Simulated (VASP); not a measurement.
# Sb2Se3 (Antimonselite) with PBEsol + D3(BJ): from relaxation to properties, part 3 of 7

What structure and properties does PBEsol + D3(BJ) give Sb2Se3 (Antimonselite), and how near are they to the measured ones? The start is a cell from a database of measured crystal structures.

VASP 6.6.1, plane waves and PAW; the level of theory is named at each step.

So far, gap on the k-mesh (eV): step 3 (relaxing cell and atoms (PBEsol + D3(BJ))) 0.798. The relaxed cell has a, b, c = 11.287, 3.935, 11.083 Å (conventional setting).

**4. Second relaxation**

Level of this step: PBEsol with D3(BJ); plane waves and PAW (Sb, Se) (VASP).

A relaxation keeps the plane waves of the cell it began with, so it is repeated from the new cell, on a basis made for it.

File INCAR:

```
SYSTEM = Sb2Se3
PREC = Accurate
ENCUT = 400
EDIFF = 1E-06
NELM = 100
ISMEAR = 0
SIGMA = 0.05
LREAL = .FALSE.
ALGO = Normal
GGA = PS
IVDW = 12
NBANDS = 76
LORBIT = 11
LWAVE = .FALSE.
LCHARG = .FALSE.
KPAR = 2
NCORE = 4
IBRION = 2
NSW = 60
ISIF = 3
EDIFFG = -0.01
```

File POSCAR:

```
Sb2Se3
1.0
   11.2865728857      0.0000000000      0.0000000000
    0.0000000000      3.9345489666      0.0000000000
    0.0000000000      0.0000000000     11.0825945471
Sb Se
8 12
Direct
    0.0108381039      0.2500000000      0.3285587884
    0.9891618961      0.7500000000      0.6714412116
    0.4891618961      0.7500000000      0.8285587884
    0.5108381039      0.2500000000      0.1714412116
    0.1580206535      0.7500000000      0.0396812602
    0.8419793465      0.2500000000      0.9603187398
    0.3419793465      0.2500000000      0.5396812602
    0.6580206535      0.7500000000      0.4603187398
    0.0575669966      0.2500000000      0.8665282758
    0.9424330034      0.7500000000      0.1334717242
    0.4424330034      0.7500000000      0.3665282758
    0.5575669966      0.2500000000      0.6334717242
    0.1299950235      0.7500000000      0.4452353566
    0.8700049765      0.2500000000      0.5547646434
    0.3700049765      0.2500000000      0.9452353566
    0.6299950235      0.7500000000      0.0547646434
    0.2201244390      0.2500000000      0.2027321866
    0.7798755610      0.7500000000      0.7972678134
    0.2798755610      0.7500000000      0.7027321866
    0.7201244390      0.2500000000      0.2972678134
```

File KPOINTS:

```
Automatic mesh
0
Gamma
2 6 2
0 0 0
```

Potentials, in the order of the species: Sb and Se (PBE family, release 64).

Started as:

```sh
mpirun -np 8 vasp_std
```

The program printed:

```text
[... set-up lines as in an earlier step ...]
 entering main loop
       N       E                     dE             d eps       ncg     rms          rms(c)
DAV:   1     0.570402589457E+03    0.57040E+03   -0.36055E+04  2432   0.100E+03
DAV:   2    -0.264265660188E+02   -0.59683E+03   -0.56723E+03  2956   0.192E+02
DAV:   3    -0.880247761547E+02   -0.61598E+02   -0.59994E+02  2976   0.667E+01
DAV:   4    -0.895068000026E+02   -0.14820E+01   -0.14645E+01  2984   0.106E+01
DAV:   5    -0.895478953607E+02   -0.41095E-01   -0.41030E-01  3112   0.162E+00    0.126E+01
DAV:   6    -0.876248563703E+02    0.19230E+01   -0.32014E+00  2724   0.476E+00    0.827E+00
DAV:   7    -0.875830692975E+02    0.41787E-01   -0.11723E+00  2872   0.254E+00    0.238E+00
DAV:   8    -0.875625353912E+02    0.20534E-01   -0.76153E-02  2836   0.830E-01    0.102E+00
DAV:   9    -0.875621599421E+02    0.37545E-03   -0.12788E-02  2832   0.370E-01    0.191E-01
DAV:  10    -0.875622327855E+02   -0.72843E-04   -0.10575E-03  2964   0.105E-01    0.770E-02
DAV:  11    -0.875622913483E+02   -0.58563E-04   -0.14092E-04  3088   0.377E-02    0.352E-02
DAV:  12    -0.875623131870E+02   -0.21839E-04   -0.35659E-05  2724   0.188E-02    0.138E-02
DAV:  13    -0.875623202866E+02   -0.70997E-05   -0.91410E-06  2712   0.951E-03    0.795E-03
DAV:  14    -0.875623211030E+02   -0.81637E-06   -0.63975E-07  1776   0.257E-03
   1 F= -.95487681E+02 E0= -.95487681E+02  d E =-.954877E+02
 curvature:   0.00 expect dE= 0.000E+00 dE for cont linesearch  0.000E+00
 trial: gam= 0.00000 g(F)=  0.332E-04 g(S)=  0.255E-04 ort = 0.000E+00 (trialstep = 0.100E+01)
 search vector abs. value=  0.586E-04
 reached required accuracy - stopping structural energy minimisation
```

The job ended after 59 s (8 MPI ranks of AMD EPYC 7R43, shared host; peak memory 1.9 GiB).

From OUTCAR (step 4):

```text
  LATTYP: Found a simple orthorhombic cell.
 ALAT       =     3.9345489666
 B/A-ratio  =     2.8167382440
 C/A-ratio  =     2.8685811211

 Found     16 irreducible k-points:

   dimension x,y,z NGX =    80 NGY =   28 NGZ =   72
   dimension x,y,z NGXF=   160 NGYF=   56 NGZF=  144

   ENCUT  =  400.0 eV  29.40 Ry    5.42 a.u.  18.41  6.42 18.07*2*pi/ulx,y,z

   NELECT =     112.0000    total number of electrons

 E-fermi :   5.8951

 k-point     1 :       0.0000    0.0000    0.0000
  band No.  band energies     occupation
    ...
     52       5.0432      2.00000
     53       5.1220      2.00000
     54       5.4685      2.00000
     55       5.6201      2.00000
     56       5.6482      2.00000
     57       6.4464      0.00000
     58       6.8770      0.00000
     59       6.9772      0.00000
     60       7.2201      0.00000
     61       7.2947      0.00000
    ...

 k-point     2 :       0.5000    0.0000    0.0000
  band No.  band energies     occupation
    ...
     52       5.0146      2.00000
     53       5.4423      2.00000
     54       5.4423      2.00000
     55       5.6355      2.00000
     56       5.6355      2.00000
     57       6.7099      0.00000
     58       6.7099      0.00000
     59       6.8937      0.00000
     60       6.8937      0.00000
     61       7.4846      0.00000
    ...

 Edisp (eV)   -7.92536

  Total      -0.07386    -0.03499    -0.06234     0.00000     0.00000     0.00000
  in kB      -0.24045    -0.11391    -0.20294     0.00000     0.00000     0.00000
  external pressure =       -0.19 kB  Pullay stress =        0.00 kB

  energy-cutoff  :      400.00
  volume of cell :      492.15
      direct lattice vectors                 reciprocal lattice vectors
    11.286572886  0.000000000  0.000000000     0.088600854  0.000000000  0.000000000
     0.000000000  3.934548967  0.000000000     0.000000000  0.254158738  0.000000000
     0.000000000  0.000000000 11.082594547     0.000000000  0.000000000  0.090231579

 POSITION                                       TOTAL-FORCE (eV/Angst)
 -----------------------------------------------------------------------------------
      0.12233      0.98364      3.64128        -0.000418     -0.000000      0.006827
     11.16425      2.95091      7.44131         0.000418      0.000000     -0.006827
      5.52096      2.95091      9.18258         0.000418     -0.000000      0.006827
      5.76561      0.98364      1.90001        -0.000418      0.000000     -0.006827
      1.78351      2.95091      0.43977        -0.007446      0.000000      0.002347
      9.50306      0.98364     10.64282         0.007446     -0.000000     -0.002347
      3.85977      0.98364      5.98107         0.007446     -0.000000      0.002347
      7.42680      2.95091      5.10153        -0.007446     -0.000000     -0.002347
      0.64973      0.98364      9.60338        -0.005728     -0.000000      0.000513
     10.63684      2.95091      1.47921         0.005728     -0.000000     -0.000513
      4.99355      2.95091      4.06208         0.005728      0.000000      0.000513
      6.29302      0.98364      7.02051        -0.005728      0.000000     -0.000513
      1.46720      2.95091      4.93436         0.003909      0.000000     -0.002950
      9.81937      0.98364      6.14823        -0.003909      0.000000      0.002950
      4.17609      0.98364     10.47566        -0.003909     -0.000000     -0.002950
      7.11048      2.95091      0.60693         0.003909      0.000000      0.002950
      2.48445      0.98364      2.24680        -0.002645      0.000000     -0.000174
      8.80212      2.95091      8.83580         0.002645      0.000000      0.000174
      3.15884      2.95091      7.78810         0.002645      0.000000     -0.000174
      8.12774      0.98364      3.29450        -0.002645      0.000000      0.000174
 -----------------------------------------------------------------------------------
    total drift:                                0.000000     -0.000000      0.000000

  FREE ENERGIE OF THE ION-ELECTRON SYSTEM (eV)
  ---------------------------------------------------
  free  energy   TOTEN  =       -95.4876811392 eV

  energy  without entropy=      -95.4876811392  energy(sigma->0) =      -95.48768114

 total charge
# of ion       s       p       d       tot
------------------------------------------
    1        1.305   0.930   0.067   2.301
    2        1.305   0.930   0.067   2.301
    3        1.305   0.930   0.067   2.301
    4        1.305   0.930   0.067   2.301
    5        1.294   0.945   0.065   2.304
    6        1.294   0.945   0.065   2.304
    7        1.294   0.945   0.065   2.304
    8        1.294   0.945   0.065   2.304
    9        1.488   2.283   0.035   3.805
   10        1.488   2.283   0.035   3.805
   11        1.488   2.283   0.035   3.805
   12        1.488   2.283   0.035   3.805
   13        1.489   2.287   0.034   3.811
   14        1.489   2.287   0.034   3.811
   15        1.489   2.287   0.034   3.811
   16        1.489   2.287   0.034   3.811
   17        1.491   2.275   0.035   3.801
   18        1.491   2.275   0.035   3.801
   19        1.491   2.275   0.035   3.801
   20        1.491   2.275   0.035   3.801
--------------------------------------------------
tot         28.265  34.881   0.943  64.088

[... 5 parts as in an earlier step ...]

[... 6 further parts left out ...]
```

Little changed from the start: no atom moved by 0.005 Å and no cell edge by 0.1 %.

This step gave:

```yaml
free_energy_toten: -95.4877 eV
fermi_energy: 5.895 eV
pressure: -0.01858 GPa
scf_cycles_over_all_ionic_steps: 14
gap_on_the_k_mesh: 0.7982 eV
least_direct_gap_on_the_k_mesh: 0.7982 eV
```

It ends with a largest force of 0.008 eV/Å and a pressure of -0.02 GPa. The volume moved by under 0.01 %: the run met its threshold at the first step.

**5. Density, ELF and potential (PBEsol + D3(BJ))**

The relaxed cell gets a fresh self-consistent run, on a basis set for its own volume, to fix the density and to check the remaining stress.

INCAR, as its differences from that of step 4:

```diff
@@ -14,8 +14,6 @@
 LWAVE = .FALSE.
-LCHARG = .FALSE.
-KPAR = 2
+LCHARG = .TRUE.
 NCORE = 4
-IBRION = 2
-NSW = 60
-ISIF = 3
-EDIFFG = -0.01
+ISIF = 2
+LELF = .TRUE.
+LVHAR = .TRUE.
```

POSCAR is that of step 4.

KPOINTS is that of step 4.

Started as:

```sh
mpirun -np 8 vasp_std
```

The program printed:

```text
[banner, memory and clock lines left out]
running    8 mpi-ranks, on    1 nodes
 distrk:  each k-point on    8 cores,    1 groups
 distr:  one band on    4 cores,    2 groups

 POSCAR found type information on POSCAR SbSe
 POSCAR found :  2 types and      20 ions
 [... a notice as in an earlier step ...]

 [... a notice as in an earlier step ...]

 LDA part: xc-table for (Slater+PW92), standard interpolation
 POSCAR, INCAR and KPOINTS ok, starting setup
 FFT: planning ... GRIDC
 FFT: planning ... GRID_SOFT
 FFT: planning ... GRID
 WAVECAR not read
 entering main loop
       N       E                     dE             d eps       ncg     rms          rms(c)
DAV:   1     0.570402589459E+03    0.57040E+03   -0.36055E+04  2432   0.100E+03
DAV:   2    -0.264265660184E+02   -0.59683E+03   -0.56723E+03  2956   0.192E+02
DAV:   3    -0.880247761548E+02   -0.61598E+02   -0.59994E+02  2976   0.667E+01
[... 1 cycle as in an earlier step ...]
DAV:   5    -0.895478953609E+02   -0.41095E-01   -0.41030E-01  3112   0.162E+00    0.126E+01
[... 1 cycle as in an earlier step ...]
DAV:   7    -0.875830692974E+02    0.41787E-01   -0.11723E+00  2872   0.254E+00    0.238E+00
DAV:   8    -0.875625353914E+02    0.20534E-01   -0.76153E-02  2836   0.830E-01    0.102E+00
[... 1 cycle as in an earlier step ...]
DAV:  10    -0.875622327857E+02   -0.72844E-04   -0.10575E-03  2964   0.105E-01    0.770E-02
DAV:  11    -0.875622913484E+02   -0.58563E-04   -0.14092E-04  3088   0.377E-02    0.352E-02
DAV:  12    -0.875623131871E+02   -0.21839E-04   -0.35659E-05  2724   0.188E-02    0.138E-02
DAV:  13    -0.875623202865E+02   -0.70994E-05   -0.91410E-06  2712   0.951E-03    0.795E-03
DAV:  14    -0.875623211031E+02   -0.81660E-06   -0.63976E-07  1776   0.257E-03
   1 F= -.95487681E+02 E0= -.95487681E+02  d E =-.350667E-13
```

Elapsed: 64 s, on 8 MPI ranks; peak memory 1.3 GiB; 8.3 min of CPU time.

OUTCAR, selected parts (step 5):

```text
 Found     16 irreducible k-points:

   NELECT =     112.0000    total number of electrons

 E-fermi :   5.8951

 Edisp (eV)   -7.92536

  Total      -0.07386    -0.03499    -0.06234     0.00000    -0.00000     0.00000
  in kB      -0.24045    -0.11391    -0.20294     0.00000    -0.00000     0.00000
  external pressure =       -0.19 kB  Pullay stress =        0.00 kB

 POSITION                                       TOTAL-FORCE (eV/Angst)
 -----------------------------------------------------------------------------------
      0.12233      0.98364      3.64128        -0.000418      0.000000      0.006827
     11.16425      2.95091      7.44131         0.000418      0.000000     -0.006827
      5.52096      2.95091      9.18258         0.000418     -0.000000      0.006827
      5.76561      0.98364      1.90001        -0.000418      0.000000     -0.006827
      1.78351      2.95091      0.43977        -0.007446      0.000000      0.002347
      9.50306      0.98364     10.64282         0.007446      0.000000     -0.002347
      3.85977      0.98364      5.98107         0.007446     -0.000000      0.002347
      7.42680      2.95091      5.10153        -0.007446     -0.000000     -0.002347
      0.64973      0.98364      9.60338        -0.005728      0.000000      0.000513
     10.63684      2.95091      1.47921         0.005728      0.000000     -0.000513
      4.99355      2.95091      4.06208         0.005728      0.000000      0.000513
      6.29302      0.98364      7.02051        -0.005728      0.000000     -0.000513
      1.46720      2.95091      4.93436         0.003909     -0.000000     -0.002950
      9.81937      0.98364      6.14823        -0.003909     -0.000000      0.002950
      4.17609      0.98364     10.47566        -0.003909      0.000000     -0.002950
      7.11048      2.95091      0.60693         0.003909     -0.000000      0.002950
      2.48445      0.98364      2.24680        -0.002645      0.000000     -0.000174
      8.80212      2.95091      8.83580         0.002645      0.000000      0.000174
      3.15884      2.95091      7.78810         0.002645     -0.000000     -0.000174
      8.12774      0.98364      3.29450        -0.002645      0.000000      0.000174
 -----------------------------------------------------------------------------------
    total drift:                                0.000000     -0.000000      0.000000

  FREE ENERGIE OF THE ION-ELECTRON SYSTEM (eV)
  ---------------------------------------------------
  free  energy   TOTEN  =       -95.4876811393 eV

  energy  without entropy=      -95.4876811393  energy(sigma->0) =      -95.48768114

[... 17 parts as in an earlier step ...]
```

This step gave:

| Quantity | Value |
| --- | --- |
| SCF cycles | 14 |

Valence electrons inside each PAW sphere by angular momentum. Sphere charges, by row:

| atom | s (e) | p (e) | d (e) | tot (e) |
| --- | --- | --- | --- | --- |
| Sb1 | 1.305 | 0.93 | 0.067 | 2.301 |
| Sb2 | 1.305 | 0.93 | 0.067 | 2.301 |
| Sb3 | 1.305 | 0.93 | 0.067 | 2.301 |
| Sb4 | 1.305 | 0.93 | 0.067 | 2.301 |
| Sb5 | 1.294 | 0.945 | 0.065 | 2.304 |
| Sb6 | 1.294 | 0.945 | 0.065 | 2.304 |
| Sb7 | 1.294 | 0.945 | 0.065 | 2.304 |
| Sb8 | 1.294 | 0.945 | 0.065 | 2.304 |
| Se9 | 1.488 | 2.283 | 0.035 | 3.805 |
| Se10 | 1.488 | 2.283 | 0.035 | 3.805 |
| Se11 | 1.488 | 2.283 | 0.035 | 3.805 |
| Se12 | 1.488 | 2.283 | 0.035 | 3.805 |
| Se13 | 1.489 | 2.287 | 0.034 | 3.811 |
| Se14 | 1.489 | 2.287 | 0.034 | 3.811 |
| Se15 | 1.489 | 2.287 | 0.034 | 3.811 |
| Se16 | 1.489 | 2.287 | 0.034 | 3.811 |
| Se17 | 1.491 | 2.275 | 0.035 | 3.801 |
| Se18 | 1.491 | 2.275 | 0.035 | 3.801 |
| Se19 | 1.491 | 2.275 | 0.035 | 3.801 |
| Se20 | 1.491 | 2.275 | 0.035 | 3.801 |

Valence density in the ac plane at fractional y = 0.250, with atoms of Sb and Se within 0.2 Å of it. It is the smooth field of the valence electrons, not physical close to the nuclei.

Values in e/Å³, 13 rows by 16 columns, each cell a mean:
```
 0.48  0.50  0.21  0.09  0.40  0.59  0.47  0.47  0.08  0.03  0.03  0.12  0.31 -0.07  0.25  0.35
 0.55  0.50  0.44  0.08  0.22  0.58  0.59  0.29  0.07  0.02  0.02  0.06  0.21  0.26  0.27  0.50
 0.59  0.61  0.24  0.05  0.05  0.09  0.11  0.09  0.09  0.06  0.03  0.04  0.07  0.08  0.08  0.23
 0.12  0.10  0.04  0.03  0.06  0.06  0.06  0.17  0.45  0.46  0.16  0.04  0.04  0.06  0.07  0.08
 0.07  0.03  0.02  0.05  0.16  0.22  0.21  0.46  0.55  0.51  0.43  0.07  0.15  0.42  0.45  0.21
 0.08  0.03  0.03  0.11  0.30  0.03  0.28  0.43  0.60  0.62  0.29  0.09  0.40  0.60  0.47  0.46
 0.10  0.06  0.05  0.11  0.32  0.19  0.28  0.16  0.12  0.13  0.09  0.08  0.25  0.61  0.67  0.35
 0.26  0.19  0.08  0.06  0.11  0.16  0.13  0.07  0.04  0.06  0.17  0.28  0.20  0.15  0.22  0.30
-0.05  0.29  0.18  0.15  0.10  0.05  0.05  0.07  0.07  0.14  0.53  0.52  0.64  0.22  0.22  0.25
 0.27  0.34  0.55  0.65  0.59  0.17  0.11  0.25  0.28  0.30  0.63  0.55  0.68  0.22  0.15  0.30
 0.11  0.17  0.61  0.36  0.69  0.25  0.22  0.25 -0.04  0.31  0.25  0.28  0.18  0.06  0.06  0.10
 0.04  0.07  0.25  0.44  0.31  0.13  0.19  0.31  0.24  0.23  0.10  0.05  0.07  0.10  0.09  0.06
 0.07  0.08  0.09  0.09  0.18  0.48  0.56  0.29  0.13  0.08  0.06  0.10  0.28  0.29  0.27  0.12
```
Columns run along a (11.3 Å), rows up along c (11.1 Å). Atoms in or near the plane, at fractional coordinates: Sb at (0.01, 0.33), Sb at (0.51, 0.17), Sb at (0.84, 0.96), Sb at (0.34, 0.54), Se at (0.06, 0.87), Se at (0.56, 0.63), Se at (0.87, 0.55), Se at (0.37, 0.95), Se at (0.22, 0.20), Se at (0.72, 0.30).

Electrostatic potential energy in the ac plane at fractional y = 0.250, with atoms of Sb and Se within 0.2 Å of it. With pseudopotentials it is smooth inside the atoms' cores, unlike the true potential.

Values in eV, 13 rows by 16 columns, each cell a mean:
```
-12 -14   1   3  -6 -40 -39 -10   3   4   4   0 -41 -78 -56  -5
-41 -39 -10   3   1 -20 -24  -2   3   3   4   2  -9 -30 -14  -8
-22 -24  -1   4   4   3   3   3   3   3   4   4   3   2   2   0
  2   3   4   4   4   3   3   1 -10 -12   1   4   4   4   3   3
  3   3   4   3  -3 -13  -5  -8 -40 -39 -10   4   3  -9 -11   0
  3   4   4   0 -35 -73 -50  -6 -23 -25  -2   3  -5 -39 -39 -11
  2   3   3   1 -25 -62 -38  -1   2   2   2   3  -1 -24 -26  -3
-28  -7   2   3   1  -2   0   3   4   3   1  -2   1   2   0 -15
-77 -36   0   2   3   4   4   3   3   2 -16 -37 -28   0  -5 -59
-44 -14 -11 -32 -19   2   1 -13 -24  -6 -18 -37 -29   1   0 -26
  1   1 -22 -36 -34   0  -4 -60 -77 -36  -1  -1   1   4   4   2
  4   3  -1 -10  -4   2  -1 -29 -47 -15   1   4   3   1   2   3
  3   3   3   3   1 -12 -14  -1   0   2   3   2 -14 -43 -23   0
```
Columns run along a (11.3 Å; values clipped at the 3rd and 97th percentile), rows up along c (11.1 Å). Atoms in or near the plane, at fractional coordinates: Sb at (0.01, 0.33), Sb at (0.51, 0.17), Sb at (0.84, 0.96), Sb at (0.34, 0.54), Se at (0.06, 0.87), Se at (0.56, 0.63), Se at (0.87, 0.55), Se at (0.37, 0.95), Se at (0.22, 0.20), Se at (0.72, 0.30).

ELF in the ac plane at fractional y = 0.250, with atoms of Sb and Se within 0.2 Å of it. It is the smooth field of the valence electrons, not physical close to the nuclei.

Ten even steps from '0' (0.01) to '9' (0.93), each cell a mean:
```
66764101699778863000002799988765
88888411799757863000001589888878
86689621599988752000000257776678
86789720157776421000000023333468
88998510012222110110000001110137
67875100000000013454200000000013
12221000000000257898730000000001
00000000112212578889861002455421
10000001345555788568972037888763
20000014788877788778861169987876
30000026998888777888630179965787
20000026999887534554210158988986
21100014899986310011000014789874
65321001477753100000133321245556
88641000011110000002467775212588
88753222210000000014788788623899
88865678863000123235886589833899
98767999996213678766898799832589
65468876898327999886788998510145
11247866897338998886445654100001
00036888874137998875211100000000
00013566521124787753100013432100
00001111124676544321000268987420
12221000268999852000001599998742
```
Columns run along a (11.3 Å), rows up along c (11.1 Å). Atoms in or near the plane, at fractional coordinates: Sb at (0.01, 0.33), Sb at (0.51, 0.17), Sb at (0.84, 0.96), Sb at (0.34, 0.54), Se at (0.06, 0.87), Se at (0.56, 0.63), Se at (0.87, 0.55), Se at (0.37, 0.95), Se at (0.22, 0.20), Se at (0.72, 0.30).

In this run the pressure is -0.02 GPa, small enough to go on.

(Part 3 of 7 ends here.)

[Lines on the potential files, build, host, timing and source positions are cut from VASP's logs without a mark.]

[Logs are printed without paths, hosts, clocks, repeated set-up lines and the standing remarks that a program may print on its own settings, such as how far it seeks lower states.]

[Hosts, paths, dates, database ids (printed as entryN), source tags and the programs' standing remarks are cut or masked in the printed files.]

[A measured line is paired with the nearest computed mode of its activity, which favours agreement.]

[In band tables of VASP the shares of atoms and orbitals are scaled to a sum of 1 inside the atoms' spheres.]
